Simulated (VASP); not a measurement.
# Pt3Rh (P1) in VASP: single point with r2SCAN

Aim: the single point of Pt3Rh with r2SCAN.

Program: VASP 6.6.1. These are calculated values, not measurements. Logs are shortened: lines on timing, memory, paths and dates and some standing lists are left out, and cuts for length are marked.

### 1 The cell of the first run

The typed cell holds 4 atoms: a = 3.896 Å, b = 3.861 Å, c = 3.906 Å, α = 91.19°, β = 90.65°, γ = 93.01°.

### 2 Single point, r2SCAN

Input file POSCAR:

```
Pt3Rh
1.0
    3.8945700000     -0.1020500000     -0.0227400000
   -0.1020500000      3.8596800000     -0.0405700000
   -0.0227400000     -0.0405700000      3.9055900000
Rh Pt
1 3
Direct
    0.5078900000      0.5139900000      0.4760700000
    0.4776800000      0.9955700000      0.0044600000
    0.0016800000      0.4974200000      0.9936100000
    0.9982100000      0.9931300000      0.5129500000
```

Input file INCAR.step1:

```
PREC = Accurate ; ENCUT = 550
ISMEAR = 1 ; SIGMA = 0.3
LREAL = F ; LASPH = T
NELM = 120 ; NBANDS = 30
GGA = PE ; ALGO = Normal
EDIFF = 1E-5 ; LWAVE = T
LCHARG = F ; GGA_COMPAT = F
```

Input file INCAR.step2:

```
PREC = Accurate ; ENCUT = 550
EDIFF = 1E-6 ; ISMEAR = 1
SIGMA = 0.3 ; LREAL = F
LASPH = T ; NELM = 120
ALGO = Normal ; ISIF = 2
LWAVE = F ; LCHARG = T
METAGGA = R2SCAN ; LMIXTAU = T
LELF = T ; LVHAR = T
NBANDS = 30 ; ISTART = 1
GGA_COMPAT = F
```

Input file KPOINTS:

```
Automatic mesh
0
Gamma
  3 3 3
```

Potentials or basis: VASP PAW PBE potentials, release 64 (Rh_pv, Pt).

Run with:

```console
> cat potpaw_PBE.64/Rh_pv/POTCAR potpaw_PBE.64/Pt/POTCAR > POTCAR
> cp INCAR.step1 INCAR
> mpirun -np 1 vasp_std > vasp.out
> cp INCAR.step2 INCAR
> mpirun -np 1 vasp_std > vasp.out
```

OUTCAR:

```text
PREC = Accurate
   ENCUT = 550
   EDIFF = 1E-6
   ISMEAR = 1
   LREAL = F
   LASPH = T
   NELM = 120
   ISIF = 2
   METAGGA = R2SCAN
   ISTART = 1

 ion  position               nearest neighbor table
   1  0.508  0.514  0.476-   4 2.59   2 2.65   2 2.69   3 2.71   3 2.71   2 2.76   4 2.76   3 2.78
                             4 2.79   3 2.84   4 2.85   2 2.90
   2  0.478  0.996  0.004-   3 2.60   1 2.65   4 2.66   1 2.69   3 2.74   4 2.74   3 2.75   1 2.76
                             4 2.81   4 2.82   3 2.88   1 2.90
   3  0.002  0.497  0.994-   2 2.60   4 2.68   4 2.71   1 2.71   1 2.71   2 2.74   2 2.75   4 2.76
                             1 2.78   1 2.84   4 2.84   2 2.88
   4  0.998  0.993  0.513-   1 2.59   2 2.66   3 2.68   3 2.71   2 2.74   1 2.76   3 2.76   1 2.79
                             2 2.81   2 2.82   3 2.84   1 2.85

  LATTYP: Found a triclinic cell.
 ALAT       =     5.5480513710
 B/A-ratio  =     0.7040069826
 C/A-ratio  =     1.5998596280
 COS(alpha) =     0.0009736269
 COS(beta)  =     0.6331874835
 COS(gamma) =     0.7120012543

  Lattice vectors:

 A1 = (  -3.9173100000,   0.0614800000,   3.9283300000)
 A2 = (  -0.0227400000,  -0.0405700000,   3.9055900000)
 A3 = (  -7.8911900000,   4.0637800000,   0.0049100000)

Analysis of symmetry for initial positions (statically):
=====================================================================
 Subroutine PRICEL returns:
 Original cell was already a primitive cell.

 Routine SETGRP: Setting up the symmetry group for a
 triclinic supercell.

 Subroutine GETGRP returns: Found  1 space group operations
 (whereof  1 operations were pure point group operations)
 out of a pool of  2 trial point group operations.

The static configuration has the point symmetry C_1 .

Analysis of symmetry for dynamics (positions and initial velocities):
=====================================================================
 Subroutine PRICEL returns:
 Original cell was already a primitive cell.

 Routine SETGRP: Setting up the symmetry group for a
 triclinic supercell.

 Subroutine GETGRP returns: Found  1 space group operations
 (whereof  1 operations were pure point group operations)
 out of a pool of  2 trial point group operations.

The dynamic configuration has the point symmetry C_1 .

 Subroutine INISYM returns: Found  1 space group operations
 (whereof  1 operations are pure point group operations),
 and found     1 'primitive' translations

----------------------------------------------------------------------------------------

                                     Primitive cell

  volume of cell :      58.6588

  direct lattice vectors                    reciprocal lattice vectors
     3.894570000 -0.102050000 -0.022740000     0.256955358  0.006810373  0.001566847
    -0.102050000  3.859680000 -0.040570000     0.006810373  0.259297632  0.002733152
    -0.022740000 -0.040570000  3.905590000     0.001566847  0.002733152  0.256080775

  length of vectors
     3.895973151  3.861242006  3.905866905     0.257050369  0.259401451  0.256100153

  position of ions in fractional coordinates (direct lattice)
     0.507890000  0.513990000  0.476070000
     0.477680000  0.995570000  0.004460000
     0.001680000  0.497420000  0.993610000
     0.998210000  0.993130000  0.512950000

  ion indices of the primitive-cell ions
   primitive index   ion index
                 1           1
                 2           2
                 3           3
                 4           4

----------------------------------------------------------------------------------------

 KPOINTS: Automatic mesh

Automatic generation of k-mesh.
 Grid dimensions read from file:
 generate k-points for:    3    3    3

 Generating k-lattice:

  Cartesian coordinates                     Fractional coordinates (reciprocal lattice)
     0.085651786  0.002270124  0.000522282     0.333333333 -0.000000000 -0.000000000
     0.002270124  0.086432544  0.000911051     0.000000000  0.333333333 -0.000000000
     0.000522282  0.000911051  0.085360258     0.000000000  0.000000000  0.333333333

  Length of vectors
     0.085683456  0.086467150  0.085366718

  Shift w.r.t. Gamma in fractional coordinates (k-lattice)
     0.000000000  0.000000000  0.000000000

 Subroutine IBZKPT returns following result:
 ===========================================

 Found     14 irreducible k-points:

 Following reciprocal coordinates:
            Coordinates               Weight
  0.000000  0.000000  0.000000      1.000000
  0.333333 -0.000000  0.000000      2.000000
 -0.000000  0.333333  0.000000      2.000000
  0.333333  0.333333  0.000000      2.000000
 -0.333333  0.333333  0.000000      2.000000
  0.000000  0.000000  0.333333      2.000000
  0.333333 -0.000000  0.333333      2.000000
 -0.333333 -0.000000  0.333333      2.000000
 -0.000000  0.333333  0.333333      2.000000
  0.333333  0.333333  0.333333      2.000000
 -0.333333  0.333333  0.333333      2.000000
  0.000000 -0.333333  0.333333      2.000000
  0.333333 -0.333333  0.333333      2.000000
 -0.333333 -0.333333  0.333333      2.000000
   k-points           NKPTS =     14   k-points in BZ     NKDIM =     14   number of bands    NBANDS=     30
   number of dos      NEDOS =    301   number of ions     NIONS =      4
   total plane-waves  NPLWV =  27000
   dimension x,y,z NGX =    30 NGY =   30 NGZ =   30
   dimension x,y,z NGXF=    60 NGYF=   60 NGZF=   60
   ions per type =               1   3
   NGX,Y,Z   is equivalent  to a cutoff of  12.80, 12.92, 12.77 a.u.
   NGXF,Y,Z  is equivalent  to a cutoff of  25.60, 25.83, 25.54 a.u.
 SYSTEM =  unknown system
   PREC   = accura    normal or accurate (medium, high low for compatibility)
   ISTART =      1    job   : 0-new  1-cont  2-samecut
   ICHARG =      0    charge: 1-file 2-atom 10-const
   ISPIN  =      1    spin polarized calculation?
   LNONCOLLINEAR =      F non collinear calculations
   LSORBIT =      F    spin-orbit coupling
   LASPH  =      T    aspherical Exc in radial PAW
   ENCUT  =  550.0 eV  40.42 Ry    6.36 a.u.   7.45  7.38  7.47*2*pi/ulx,y,z
   NELM   =    120;   NELMIN=  2; NELMDL=  0     # of ELM steps
   EDIFF  = 0.1E-05   stopping-criterion for ELM
   LREAL  =      F    real-space projection
   EDIFFG = 0.1E-04   stopping-criterion for IOM
   NSW    =      0    number of steps for IOM
   IBRION =     -1    ionic relax: 0-MD 1-quasi-New 2-CG
   NFREE  =      0    steps in history (QN), initial steepest desc. (CG)
   ISIF   =      2    stress and relaxation
   ISYM   =      2    0-nonsym 1-usesym 2-fastsym
   POTIM  = 0.5000    time-step for ionic-motion
   TEBEG  =    0.0;   TEEND  =   0.0 temperature during run
   PSTRESS=    0.0 pullay stress
   NELECT =      45.0000    total number of electrons
   NUPDOWN=      -1.0000    fix difference up-down
   EMIN   =  10.00;   EMAX   =-10.00  energy-range for DOS
   EFERMI =   0.00;   METHOD = LEGACY
   ISMEAR =     1;   SIGMA  =   0.30  broadening in eV -4-tet -1-fermi 0-gaus
   EFERMI_NEDOS =   21; number of points for ismear=-14 and -15
   IALGO  =     38    algorithm
   IMIX   =      4    mixing-type and parameters
     AMIX     =   0.40;   BMIX     =  1.00
     AMIX_MAG =   1.60;   BMIX_MAG =  1.00
  volume/ion in A,a.u.               =      14.66        98.96
  Fermi-wavevector in a.u.,A,eV,Ry     =   1.498654  2.832045 30.558194  2.245964
  Thomas-Fermi vector in A             =   2.610385
   LORBIT       =      0    0 simple, 1 ext, 2 COOP (PROOUT), +10 PAW based schemes
   METAGGA = R2SCAN    functional components
   LHFCALC =     F    Hartree Fock is set to
   AEXX    =    0.0000 exact exchange contribution
   IVDW    =     0    specifies the selected vdW correction
   LEPSILON=     F    determine dielectric tensor
   LRPA    =     F    only Hartree local field effects (RPA)
 non-spin polarized calculation
 Methfessel and Paxton  Order N= 1 SIGMA  =   0.30
  energy-cutoff  :      550.00
  volume of cell :       58.66
 maximum number of plane-waves:      1737
 NGX is ok and might be reduce to    30
   NGX = 15   NGY = 15   NGZ = 15

 number of electron      45.0000001 magnetization

 Free energy of the ion-electron system (eV)
  ---------------------------------------------------
  ext. energy  EPLUGINS =         0.00000000
  ---------------------------------------------------
  free energy    TOTEN  =      -178.81545466 eV

  energy without entropy =     -178.80199453  energy(sigma->0) =     -178.81096795

 E-fermi :  11.1982     XC(G=0): -14.7954

 val. band max:       11.1457074824   @ k =   0.3333   0.3333   0.0000
 cond. band min:      11.2595311069   @ k =  -0.3333  -0.3333   0.3333
 fundamental gap:      0.1138236245
 Fermi energy:        11.1982071775

 k-point     1 :       0.0000    0.0000    0.0000
  band No.  band energies     occupation
      1     -36.3767      2.00000
      2     -36.3391      2.00000
      3     -36.3239      2.00000
      4       1.1250      2.00000
      5       3.8739      2.00000
      6       4.1592      2.00000
[... 22 lines left out ...]
     29      20.9484      0.00000
     30      22.9112      0.00000

 k-point     2 :       0.3333   -0.0000    0.0000
  band No.  band energies     occupation
      1     -36.3815      2.00000
      2     -36.3409      2.00000
      3     -36.3268      2.00000
      4       2.5514      2.00000
      5       4.5471      2.00000
      6       4.8158      2.00000
[... 22 lines left out ...]
     29      20.9329      0.00000
     30      22.2070      0.00000

 k-point     3 :      -0.0000    0.3333    0.0000
  band No.  band energies     occupation
      1     -36.3823      2.00000
      2     -36.3412      2.00000
      3     -36.3264      2.00000
      4       2.5851      2.00000
      5       4.5778      2.00000
      6       4.8250      2.00000
[... 352 lines left out ...]
     29      18.6687      0.00000
     30      19.9179      0.00000

 k-point    14 :      -0.3333   -0.3333    0.3333
  band No.  band energies     occupation
      1     -36.3827      2.00000
      2     -36.3433      2.00000
      3     -36.3280      2.00000
      4       3.7227      2.00000
      5       4.5296      2.00000
      6       4.6747      2.00000
[... 22 lines left out ...]
     29      18.5354      0.00000
     30      20.0114      0.00000

------------------------ aborting loop because EDIFF is reached ----------------------------------------

  FORCE on cell =-STRESS in cart. coord.  units (eV):
  Direction    XX          YY          ZZ          XY          YZ          ZX
  --------------------------------------------------------------------------------------
  -------------------------------------------------------------------------------------
  Total        2.2686039      3.4406889      1.2258578      3.4334025      1.1162236      0.7926242
  in kB       61.9635666     93.9773381     33.4824965     93.7783218     30.4879988     21.6493605
  external PRESSURE =      63.1411337 kB  Pullay stress =       0.0000000 kB

 VOLUME and BASIS-vectors are now :
 -----------------------------------------------------------------------------
  energy-cutoff  :      550.00
  volume of cell :       58.66
      direct lattice vectors                 reciprocal lattice vectors
     3.894570000 -0.102050000 -0.022740000     0.256955358  0.006810373  0.001566847
    -0.102050000  3.859680000 -0.040570000     0.006810373  0.259297632  0.002733152
    -0.022740000 -0.040570000  3.905590000     0.001566847  0.002733152  0.256080775

 POSITION                                       TOTAL-FORCE (eV/Angst)
 -----------------------------------------------------------------------------------
      1.91473      1.91269      1.82693        -0.803466     -1.314863      1.454638
      1.75866      3.79365     -0.03383         1.693349      0.721777     -0.542252
     -0.06681      1.87940      3.86041        -0.743171     -0.266038      0.185647
      3.77459      3.71049      1.94038        -0.146712      0.859124     -1.098034
 -----------------------------------------------------------------------------------
    total drift:                                0.000069      0.000178     -0.000046

  FREE ENERGIE OF THE ION-ELECTRON SYSTEM (eV)
  ---------------------------------------------------
  free  energy   TOTEN  =      -178.8154546617 eV

  energy  without entropy=     -178.8019945267  energy(sigma->0) =     -178.81096795
```

Run time: 2 min. Hardware: 1 thread of Intel Xeon 8481C, shared host; peak memory 0.18 GiB.

What came out:

| Quantity | Value |
| --- | --- |
| Free energy | -178.8155 eV |
| Pressure | 6.3 GPa |
| Largest force | 2.119 eV/Å |
| Band gap on the k mesh | zero (an odd number of electrons rules out a gap without spin polarisation) |

Forces in eV/Å, atoms in the order of the input:
```
Rh  -0.803 -1.315  1.455
Pt   1.693  0.722 -0.542
Pt  -0.743 -0.266  0.186
Pt  -0.147  0.859 -1.098
```

Levels at points of the mesh, in eV from the Fermi level:
| k point | band 20 | band 21 | band 22 | band 23 | band 24 | band 25 | band 26 | band 27 |
| --- | --- | --- | --- | --- | --- | --- | --- | --- |
| (0.00, 0.00, 0.00) | 0.58 | 0.70 | 0.86 | 0.96 | 1.00 | 2.42 | 2.49 | 2.62 |

Caveat: the k points lie up to 0.54 Å⁻¹ apart, too coarse for converged energies and pressures of a metal; the PAW data sets were made with another functional, which shifts forces and pressure a little; spin-orbit coupling is left out, which moves the levels of the heavy elements.

The gap in the log of VASP goes by the Fermi energy; the results here count the filled bands.